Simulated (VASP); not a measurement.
# Driving VASP from ASE on GaCuSe2, part 4 of 4

Do ASE scripts that read GaCuSe2 from different structure formats give one answer, and do several routes find one equilibrium volume? All runs use PBEsol. Left out of this account: 1 further run (self-consistent run: a reference on another mesh). The start is a cell from a database of measured crystal structures.

VASP 6.6.1; PBEsol, no spin polarisation; plane waves and PAW (Ga_d, Cu, Se).

Still holding for the runs below: This run has no spin polarisation, although Cu can carry a moment.

So far. Step 4 (Relaxing cell and atoms (PBEsol, through ASE)): It ends with a largest force of 0.008 eV/Å and a pressure of 0.01 GPa. Step 5 (Equation of state by an ASE loop (PBEsol)): The fitted volume lies +0.70 % from the relaxed one.

### Step 6. Relaxation driven by ASE (PBEsol)

Here ASE drives the relaxation and calls VASP for forces and stress at each step.

run.py reads:

```python
import numpy as np
from ase.calculators.vasp import Vasp
from ase import Atoms
from ase.optimize import BFGS
from ase.filters import FrechetCellFilter

atoms = Atoms(['Ga', 'Ga', 'Cu', 'Cu', 'Se', 'Se', 'Se', 'Se'],
              cell=[[-2.80955, 2.80955, 5.513], [2.80955, -2.80955, 5.513], [2.80955, 2.80955, -5.513]],
              scaled_positions=[[0.5, 0.5, 0.0], [0.25, 0.75, 0.5], [0.0, 0.0, 0.0], [0.75, 0.25, 0.5], [0.375, 0.37562, 0.50062], [0.62438, 0.125, 0.99938], [0.875, 0.87438, 0.49938], [0.12562, 0.625, 0.00062]],
              pbc=True)

calc = Vasp(
    xc='pbesol',
    pp='PBE',
    prec='Accurate',
    encut=400,
    ediff=1e-06,
    nelm=100,
    ismear=-1,
    sigma=0.05,
    lreal=False,
    algo='Normal',
    nbands=44,
    lasph=True,
    lorbit=11,
    lwave=False,
    lcharg=False,
    kpar=8,
    isif=2,
    pp_version='64',
    setups={'Ga': '_d', 'Cu': '', 'Se': ''},
    kpts=(8, 8, 8),
    gamma=True,
    txt='vasp.out',
)
atoms.calc = calc

BFGS(FrechetCellFilter(atoms)).run(fmax=0.02, steps=30)
print("cell (A, degrees):", np.round(atoms.cell.cellpar(), 4))
print("volume (A^3):", round(atoms.get_volume(), 4))
print("energy (eV):", round(atoms.get_potential_energy(), 6))
print("Fermi level (eV):", round(calc.get_fermi_level(), 4))
print("forces (eV/A):")
print(np.round(atoms.get_forces(), 4))
print("stress (GPa, Voigt, tension positive):", np.round(atoms.get_stress() * 160.21766, 3))
```

Potentials, in the order of the species: Ga_d, Cu and Se (PBE family, release 64).

Launch:

```console
> export ASE_VASP_COMMAND="mpirun -np 8 vasp_std"
> python run.py
```

The program printed:

```text
Step     Time          Energy          fmax
BFGS:    0 --:--:--      -34.361612        0.413425
BFGS:    1 --:--:--      -34.371056        0.359527
BFGS:    2 --:--:--      -34.401390        0.110975
BFGS:    3 --:--:--      -34.401670        0.105593
BFGS:    4 --:--:--      -34.402776        0.032994
BFGS:    5 --:--:--      -34.402464        0.037683
BFGS:    6 --:--:--      -34.402358        0.041944
BFGS:    7 --:--:--      -34.402377        0.040831
BFGS:    8 --:--:--      -34.402351        0.042442
BFGS:    9 --:--:--      -34.402683        0.036071
BFGS:   10 --:--:--      -34.403510        0.029533
BFGS:   11 --:--:--      -34.403901        0.015971
cell (A, degrees): [  6.7913   6.7913   6.7913 131.5948 131.5948  70.8697]
volume (A^3): 171.5754
energy (eV): -34.403652
Fermi level (eV): 4.1808
forces (eV/A):
[[ 0.     -0.      0.    ]
 [ 0.     -0.      0.    ]
 [ 0.     -0.     -0.    ]
 [ 0.     -0.     -0.    ]
 [ 0.0161  0.     -0.    ]
 [ 0.     -0.0161 -0.    ]
 [-0.0161 -0.     -0.    ]
 [ 0.      0.0161 -0.    ]]
stress (GPa, Voigt, tension positive): [-0.001 -0.001 -0.014 -0.    -0.     0.   ]
```

Run time: 16 min. Hardware: 8 MPI ranks of Intel Xeon Platinum 8488C (Sapphire Rapids), shared host; peak memory 4 GiB; 2 h of CPU time.

The INCAR that ASE wrote:

```
ENCUT = 400.000000
SIGMA = 0.050000
EDIFF = 1.00e-06
ALGO = Normal
GGA = PS
PREC = Accurate
ISIF = 2
ISMEAR = -1
KPAR = 8
LORBIT = 11
NBANDS = 44
NELM = 100
LASPH = .TRUE.
LCHARG = .FALSE.
LWAVE = .FALSE.
LREAL = .FALSE.
```

The KPOINTS that ASE wrote:

```
KPOINTS created by Atomic Simulation Environment
0
Gamma
8 8 8
0 0 0
```

vasp.out (the last of its runs):

```text
[... set-up lines as in an earlier step ...]
 entering main loop
       N       E                     dE             d eps       ncg     rms          rms(c)
DAV:   1     0.650994726658E+03    0.65099E+03   -0.27005E+04  5304   0.185E+03
DAV:   2     0.764986181197E+02   -0.57450E+03   -0.55675E+03  5388   0.498E+02
DAV:   3    -0.286478102039E+02   -0.10515E+03   -0.10204E+03  6528   0.192E+02
DAV:   4    -0.361518547253E+02   -0.75040E+01   -0.74095E+01  7128   0.508E+01
DAV:   5    -0.363965339448E+02   -0.24468E+00   -0.24409E+00  7336   0.100E+01    0.133E+01
DAV:   6    -0.368348485237E+02   -0.43831E+00   -0.43769E+01  7136   0.102E+02    0.101E+01
DAV:   7    -0.343149974056E+02    0.25199E+01   -0.99256E+00  6644   0.734E+01    0.385E+00
DAV:   8    -0.345318840126E+02   -0.21689E+00   -0.47869E+00  8148   0.273E+01    0.326E+00
DAV:   9    -0.344010157619E+02    0.13087E+00   -0.11438E+00  7376   0.179E+01    0.481E-01
DAV:  10    -0.344040908876E+02   -0.30751E-02   -0.65397E-02  8044   0.414E+00    0.297E-01
DAV:  11    -0.344039384253E+02    0.15246E-03   -0.17076E-02  7516   0.225E+00    0.116E-01
DAV:  12    -0.344038835469E+02    0.54878E-04   -0.25761E-03  7608   0.847E-01    0.154E-02
DAV:  13    -0.344039040345E+02   -0.20488E-04   -0.22782E-04  7684   0.169E-01    0.178E-02
DAV:  14    -0.344039016470E+02    0.23875E-05   -0.56267E-05  7148   0.146E-01    0.549E-03
DAV:  15    -0.344039014193E+02    0.22764E-06   -0.63499E-06  5796   0.391E-02
   1 F= -.34403901E+02 E0= -.34403652E+02  d E =-.498656E-03
```

Parts of OUTCAR (step 6):

```text
   ENCUT  =  400.0 eV  29.40 Ry    5.42 a.u.  11.07 11.07 11.07*2*pi/ulx,y,z

   NELECT =      72.0000    total number of electrons

 E-fermi :   4.1808

 k-point     1 :       0.0000    0.0000    0.0000
  band No.  band energies     occupation
    ...
     33       2.3299      2.00000
     34       3.9709      1.97037
     35       3.9709      1.97037
     36       4.0623      1.82885
     37       4.2113      0.70327
     38       5.8341      0.00000
     39       6.1558      0.00000
     40       7.9533      0.00000
     41       7.9533      0.00000
     42       8.2961      0.00000
    ...

  Total        0.0014095      0.0014095      0.0155016     -0.0000000      0.0000000      0.0000000
  in kB        0.0131623      0.0131623      0.1447546     -0.0000000      0.0000000      0.0000000
  external PRESSURE =       0.0570264 kB  Pullay stress =       0.0000000 kB

 POSITION                                       TOTAL-FORCE (eV/Angst)
 -----------------------------------------------------------------------------------
      0.00000      0.00000      5.53341         0.000000     -0.000000      0.000000
      2.78420      0.00000      2.76671         0.000000     -0.000000      0.000000
      0.00000      0.00000      0.00000         0.000000     -0.000000     -0.000000
      0.00000      2.78420      2.76671         0.000000     -0.000000     -0.000000
      1.34698      1.39210      1.38335         0.016116      0.000000     -0.000000
     -1.39210      1.43722      4.15006         0.000000     -0.016116     -0.000000
      1.43722      1.39210      6.91677        -0.016116     -0.000000     -0.000000
      4.17631      1.34698     -1.38335         0.000000      0.016116     -0.000000
 -----------------------------------------------------------------------------------
    total drift:                                0.000008      0.000008      0.000004

  FREE ENERGIE OF THE ION-ELECTRON SYSTEM (eV)
  ---------------------------------------------------
  free  energy   TOTEN  =       -34.4039014193 eV

  energy  without entropy=      -34.4034027638  energy(sigma->0) =      -34.40365209

[... 4 parts as in an earlier step ...]

[... 12 further parts left out ...]
```

Numbers from this step:

```
optimizer steps   : 11
volume after bfgs : 21.45 Å³/atom
```

### Step 7. Total energy, forces and stress (PBEsol, through ASE), changed input

A single point gives energy, forces and stress at these settings. Some settings are moved from the usual, to see what they do.

run.py, as its differences from that of step 6:

```diff
@@ -3,4 +3,3 @@
 from ase import Atoms
-from ase.optimize import BFGS
-from ase.filters import FrechetCellFilter
+from ase.dft.bandgap import bandgap
 
@@ -15,4 +14,4 @@
     prec='Accurate',
-    encut=400,
-    ediff=1e-06,
+    encut=700,
+    ediff=1e-08,
     nelm=100,
@@ -21,3 +20,3 @@
     lreal=False,
-    algo='Normal',
+    algo='VeryFast',
     nbands=44,
@@ -37,5 +36,2 @@
 
-BFGS(FrechetCellFilter(atoms)).run(fmax=0.02, steps=30)
-print("cell (A, degrees):", np.round(atoms.cell.cellpar(), 4))
-print("volume (A^3):", round(atoms.get_volume(), 4))
 print("energy (eV):", round(atoms.get_potential_energy(), 6))
@@ -45 +41,3 @@
 print("stress (GPa, Voigt, tension positive):", np.round(atoms.get_stress() * 160.21766, 3))
+gap, p1, p2 = bandgap(calc, direct=False)
+print("gap on the mesh (eV):", round(gap, 4))
```

The program printed:

```text
energy (eV): -34.365881
Fermi level (eV): 4.015
forces (eV/A):
[[ 0.      0.      0.    ]
 [ 0.      0.      0.    ]
 [ 0.      0.      0.    ]
 [ 0.      0.     -0.    ]
 [-0.4127  0.     -0.    ]
 [ 0.      0.4127  0.    ]
 [ 0.4127  0.      0.    ]
 [ 0.     -0.4127 -0.    ]]
stress (GPa, Voigt, tension positive): [ 0.575  0.575  0.344  0.    -0.    -0.   ]
gap on the mesh (eV): 0.183
```

Run time: 7.6 min. Hardware: 8 MPI ranks; peak memory 7.6 GiB; 58 min of CPU time.

ASE turned this into the INCAR:

```
ENCUT = 700.000000
SIGMA = 0.050000
EDIFF = 1.00e-08
ALGO = VeryFast
GGA = PS
PREC = Accurate
ISIF = 2
ISMEAR = -1
KPAR = 8
LORBIT = 11
NBANDS = 44
NELM = 100
LASPH = .TRUE.
LCHARG = .FALSE.
LWAVE = .FALSE.
LREAL = .FALSE.
```

The KPOINTS that ASE wrote:

```
KPOINTS created by Atomic Simulation Environment
0
Gamma
8 8 8
0 0 0
```

vasp.out:

```text
[... set-up lines as in an earlier step ...]
 entering main loop
       N       E                     dE             d eps       ncg     rms          rms(c)
RMM:   1     0.102900156850E+03    0.10290E+03   -0.39888E+04  2596   0.250E+03
RMM:   2     0.814911755890E+02   -0.21409E+02   -0.53860E+03  2596   0.419E+02
RMM:   3     0.324109619932E+02   -0.49080E+02   -0.85179E+02  2596   0.217E+02
RMM:   4    -0.128893007559E+01   -0.33700E+02   -0.28216E+02  2596   0.118E+02
RMM:   5    -0.161597515606E+02   -0.14871E+02   -0.13506E+02  2596   0.884E+01
RMM:   6    -0.240583732454E+02   -0.78986E+01   -0.72243E+01  2596   0.562E+01
RMM:   7    -0.285669130221E+02   -0.45085E+01   -0.42732E+01  2596   0.404E+01
RMM:   8    -0.312949761484E+02   -0.27281E+01   -0.26153E+01  2596   0.306E+01
RMM:   9    -0.353117887887E+02   -0.40168E+01   -0.39558E+01  8316   0.234E+01
RMM:  10    -0.360309512176E+02   -0.71916E+00   -0.61207E+00  9054   0.670E+00
RMM:  11    -0.361573742303E+02   -0.12642E+00   -0.92088E-01  9439   0.303E+00
RMM:  12    -0.362018653528E+02   -0.44491E-01   -0.40427E-01  9494   0.159E+00    0.124E+01
RMM:  13    -0.367535131046E+02   -0.55165E+00   -0.39292E+01  8970   0.523E+01    0.985E+00
RMM:  14    -0.343880429968E+02    0.23655E+01   -0.10147E+01  8672   0.271E+01    0.328E+00
RMM:  15    -0.344288435678E+02   -0.40801E-01   -0.17015E+00  8529   0.753E+00    0.235E+00
RMM:  16    -0.343624281351E+02    0.66415E-01   -0.46051E-01  6966   0.685E+00    0.417E-01
RMM:  17    -0.343638747468E+02   -0.14466E-02   -0.46672E-02  7764   0.134E+00    0.120E-01
RMM:  18    -0.343653372384E+02   -0.14625E-02   -0.15268E-02  8108   0.538E-01    0.880E-02
RMM:  19    -0.343657013795E+02   -0.36414E-03   -0.58383E-03  8205   0.328E-01    0.305E-02
RMM:  20    -0.343659299775E+02   -0.22860E-03   -0.21838E-03  8020   0.172E-01    0.407E-02
RMM:  21    -0.343659985786E+02   -0.68601E-04   -0.11225E-03  7441   0.140E-01    0.776E-03
RMM:  22    -0.343660508767E+02   -0.52298E-04   -0.53404E-04  8830   0.456E-02    0.492E-03
RMM:  23    -0.343660681111E+02   -0.17234E-04   -0.17952E-04  8774   0.248E-02    0.619E-03
RMM:  24    -0.343660737837E+02   -0.56726E-05   -0.66897E-05  6735   0.252E-02    0.256E-03
RMM:  25    -0.343660783224E+02   -0.45387E-05   -0.46869E-05  7362   0.103E-02    0.677E-04
RMM:  26    -0.343660797191E+02   -0.13967E-05   -0.14692E-05  7016   0.581E-03    0.124E-03
RMM:  27    -0.343660806226E+02   -0.90354E-06   -0.93388E-06  5837   0.444E-03    0.330E-04
RMM:  28    -0.343660809646E+02   -0.34195E-06   -0.34190E-06  5866   0.240E-03    0.728E-04
RMM:  29    -0.343660811755E+02   -0.21095E-06   -0.21620E-06  4933   0.171E-03    0.434E-04
RMM:  30    -0.343660812515E+02   -0.75958E-07   -0.80993E-07  4578   0.990E-04    0.411E-04
RMM:  31    -0.343660813021E+02   -0.50589E-07   -0.50201E-07  4348   0.782E-04    0.348E-04
RMM:  32    -0.343660813207E+02   -0.18578E-07   -0.21651E-07  4123   0.925E-04    0.101E-04
RMM:  33    -0.343660813322E+02   -0.11522E-07   -0.11414E-07  3361   0.410E-04    0.110E-04
RMM:  34    -0.343660813370E+02   -0.48221E-08   -0.47614E-08  3096   0.346E-04
   1 F= -.34366081E+02 E0= -.34365881E+02  d E =-.400214E-03
```

From OUTCAR (step 7):

```text
   ENCUT  =  700.0 eV  51.45 Ry    7.17 a.u.  14.66 14.66 14.66*2*pi/ulx,y,z

   NELECT =      72.0000    total number of electrons

 E-fermi :   4.0150

 k-point     1 :       0.0000    0.0000    0.0000
  band No.  band energies     occupation
    ...
     33       2.3152      2.00000
     34       3.7574      1.98850
     35       3.7574      1.98850
     36       3.8844      1.86318
     37       4.0674      0.51922
     38       5.7013      0.00000
     39       6.1213      0.00000
     40       7.8509      0.00000
     41       7.9331      0.00000
     42       8.2226      0.00000
    ...

  Total       -0.6248163     -0.6248163     -0.3741971      0.0000000     -0.0000000      0.0000000
  in kB       -5.7509740     -5.7509740     -3.4442094      0.0000000     -0.0000000      0.0000000
  external PRESSURE =      -4.9820524 kB  Pullay stress =       0.0000000 kB

 POSITION                                       TOTAL-FORCE (eV/Angst)
 -----------------------------------------------------------------------------------
      0.00000      0.00000      5.51300         0.000000      0.000000      0.000000
      2.80955     -0.00000      2.75650         0.000000      0.000000      0.000000
      0.00000      0.00000      0.00000         0.000000      0.000000      0.000000
     -0.00000      2.80955      2.75650         0.000000      0.000000     -0.000000
      1.40826      1.40478      1.37825        -0.412747      0.000000     -0.000000
      1.40477      4.21084     -1.37825         0.000000      0.412747      0.000000
      1.40129      1.40477      6.89125         0.412747      0.000000      0.000000
      1.40478     -1.40129      4.13475         0.000000     -0.412747     -0.000000
 -----------------------------------------------------------------------------------
    total drift:                                0.000002      0.000002      0.000001

  FREE ENERGIE OF THE ION-ELECTRON SYSTEM (eV)
  ---------------------------------------------------
  free  energy   TOTEN  =       -34.3660813370 eV

  energy  without entropy=      -34.3656811233  energy(sigma->0) =      -34.36588123

[... 6 parts as in an earlier step ...]

[... 10 further parts left out ...]
```

ALGO acts on the way to self-consistency or on speed; a fully converged result doesn't depend on them, though slow mixing can meet EDIFF with the stress still off.

Numbers from this step:

- SCF cycles: 34
- free energy (TOTEN): -34.37 eV
- energy at zero smearing: -34.37 eV
- Fermi energy: 4.015 eV
- pressure: -0.4982 GPa
- gap on the k-mesh: 0.1830 eV
- least direct gap on the k-mesh: 0.1830 eV

Force by atom:

```csv
atom,x (eV/Å),y (eV/Å),z (eV/Å),size
Ga1,0.000,0.000,0.000,0.000
Ga2,0.000,0.000,0.000,0.000
Cu3,0.000,0.000,0.000,0.000
Cu4,0.000,0.000,0.000,0.000
Se5,-0.413,0.000,0.000,0.413
Se6,0.000,0.413,0.000,0.413
Se7,0.413,0.000,0.000,0.413
Se8,0.000,-0.413,0.000,0.413
```

Against the sound run “A single point (PBEsol, through ASE)”, the energy at zero smearing moves by -0.6 meV an atom, the pressure by +0.24 GPa and the gap by +0.00 eV.

### Step 8. Side by side

| run | atoms | mesh | energy (eV/atom) | pressure (GPa) |
| --- | --- | --- | --- | --- |
| ASE, structure read from a POSCAR | 8 | 8×8×8 | -4.29518 | -0.740 |
| ASE, structure read from a CIF with its space group | 16 | 5×5×3 | -4.29498 | -0.735 |

### Step 9. What came out

* energy, ASE, structure read from a POSCAR: -4.29518 eV/atom
* energy, ASE, structure read from a CIF with its space group: -4.29498 eV/atom
* volume from VASP's own relaxation: 21.45 Å³/atom
* volume from the fit of the ASE volume loop: 21.60 Å³/atom
* volume from BFGS in ASE: 21.45 Å³/atom

With the structure read from a CIF with its space group, ASE's run differs from the first script by +0.2 meV an atom, on the larger cell and its own mesh. The routes to the equilibrium volume agree within 0.74 %. VASP's relaxation keeps the plane waves of its start, while ASE starts VASP afresh at each cell, and a loop at fixed shape can't relax anything but the volume. Magnetism was not tested.

[Lines on the potential files, build, host, timing and source positions are cut from VASP's logs without a mark.]

[Logs are printed without paths, hosts, clocks, repeated set-up lines and the standing remarks that a program may print on its own settings, such as how far it seeks lower states.]

[Hosts, paths, dates, database ids (printed as entryN), source tags and the programs' standing remarks are cut or masked in the printed files.]

[A measured line is paired with the nearest computed mode of its activity, which favours agreement.]

[In band tables of VASP the shares of atoms and orbitals are scaled to a sum of 1 inside the atoms' spheres.]
